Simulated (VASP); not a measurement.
# MnNiO₂: relaxed cell and band gap, by functional

MnNiO₂, P4/mmm (no. 123), 4 atoms in the cell.

| Functional | Volume (Å³/atom) | Change from the starting volume (fraction) | Gap, path and mesh (eV) | Moment (μB/cell) | Time (s) |
|---|---|---|---|---|---|
| AM05 | 9.32 | -0.110 | 0.00 | 5.43 | 308 |
| BLYP | 10.40 | -0.006 | 0.00 | 6.25 | 383 |

Limits: Only a ferromagnetic start was run; another order may lie lower and have another gap; semilocal functionals often give no gap for transition-metal compounds that are insulators.

## Input of the first row

INCAR.step1:
```
ALGO     = Normal         # electronic algorithm
EDIFF    = 1E-7           # SCF threshold, eV
EDIFFG   = -0.005         # ionic threshold
ENCUT    = 600            # plane-wave cutoff, eV
GGA      = AM             # functional
GGA_COMPAT= False        
IBRION   = 2              # ionic algorithm
ISIF     = 3              # what is computed and relaxed
ISMEAR   = 0              # smearing method
ISPIN    = 2              # spin polarisation
KPAR     = 4            
LASPH    = True           # aspherical terms in the spheres
LCHARG   = False          # write CHGCAR
LMAXMIX  = 4              # l up to which the mixer works
LORBIT   = 11             # projections on sites
LREAL    = False          # projectors in reciprocal space
LWAVE    = False          # write WAVECAR
MAGMOM   = 1 4 0 0        # initial moments
NELM     = 150            # most SCF steps
NSW      = 60             # ionic steps
PREC     = Accurate       # precision mode
SIGMA    = 0.02           # smearing width, eV
```

INCAR.step2, as INCAR.step1 but for:
```
- NSW = 60
+ NSW = 40
```

INCAR.step3, as INCAR.step2 but for:
```
- EDIFFG = -0.005
- IBRION = 2
- ISIF = 3
- NSW = 40
+ ISIF = 2
+ NBANDS = 30
```

KPOINTS:
```
k-points
0
Gamma
  7 7 5
```

KPOINTS_OPT:
```
path GXMGZRAZ,XR,MA
8
line-mode
reciprocal
 0.0000000000  0.0000000000  0.0000000000  G
 0.0000000000  0.5000000000  0.0000000000  X

 0.0000000000  0.5000000000  0.0000000000  X
 0.5000000000  0.5000000000  0.0000000000  M

 0.5000000000  0.5000000000  0.0000000000  M
 0.0000000000  0.0000000000  0.0000000000  G

 0.0000000000  0.0000000000  0.0000000000  G
 0.0000000000  0.0000000000  0.5000000000  Z

 0.0000000000  0.0000000000  0.5000000000  Z
 0.0000000000  0.5000000000  0.5000000000  R

 0.0000000000  0.5000000000  0.5000000000  R
 0.5000000000  0.5000000000  0.5000000000  A

 0.5000000000  0.5000000000  0.5000000000  A
 0.0000000000  0.0000000000  0.5000000000  Z

 0.0000000000  0.5000000000  0.0000000000  X
 0.0000000000  0.5000000000  0.5000000000  R

 0.5000000000  0.5000000000  0.0000000000  M
 0.5000000000  0.5000000000  0.5000000000  A
```

POSCAR.step1:
```
MnNiO2
1.0
    3.0944370000      0.0000000000      0.0000000000
    0.0000000000      3.0944370000      0.0000000000
    0.0000000000      0.0000000000      4.3740870000
Ni Mn O
1 1 2
Direct
    0.0000000000      0.0000000000      0.0000000000
    0.5000000000      0.5000000000      0.5000000000
    0.0000000000      0.0000000000      0.5000000000
    0.5000000000      0.5000000000      0.0000000000
```

Commands (each step's output is kept before the next begins):
```
cat potpaw_PBE.64/Ni/POTCAR potpaw_PBE.64/Mn_pv/POTCAR potpaw_PBE.64/O/POTCAR > POTCAR
cp INCAR.step1 INCAR
cp POSCAR.step1 POSCAR
mpirun -np 4 vasp_std > vasp.out
cp CONTCAR POSCAR
rm WAVECAR CHG
cp INCAR.step2 INCAR
mpirun -np 4 vasp_std > vasp.out
cp CONTCAR POSCAR
rm WAVECAR CHG
cp INCAR.step3 INCAR
mpirun -np 4 vasp_std > vasp.out
```

Changes of the last row against the first:
```
(all steps)
- GGA = AM
+ GGA = B5
+ ALDAX = 1.0
+ AGGAX = 1.0
+ AGGAC = 1.0
+ ALDAC = 0.0
```

VASP 6.6.1 took 308 s on 4 cores (Intel Xeon Platinum 8375C @ 2.90GHz (Ice Lake)), a shared host.
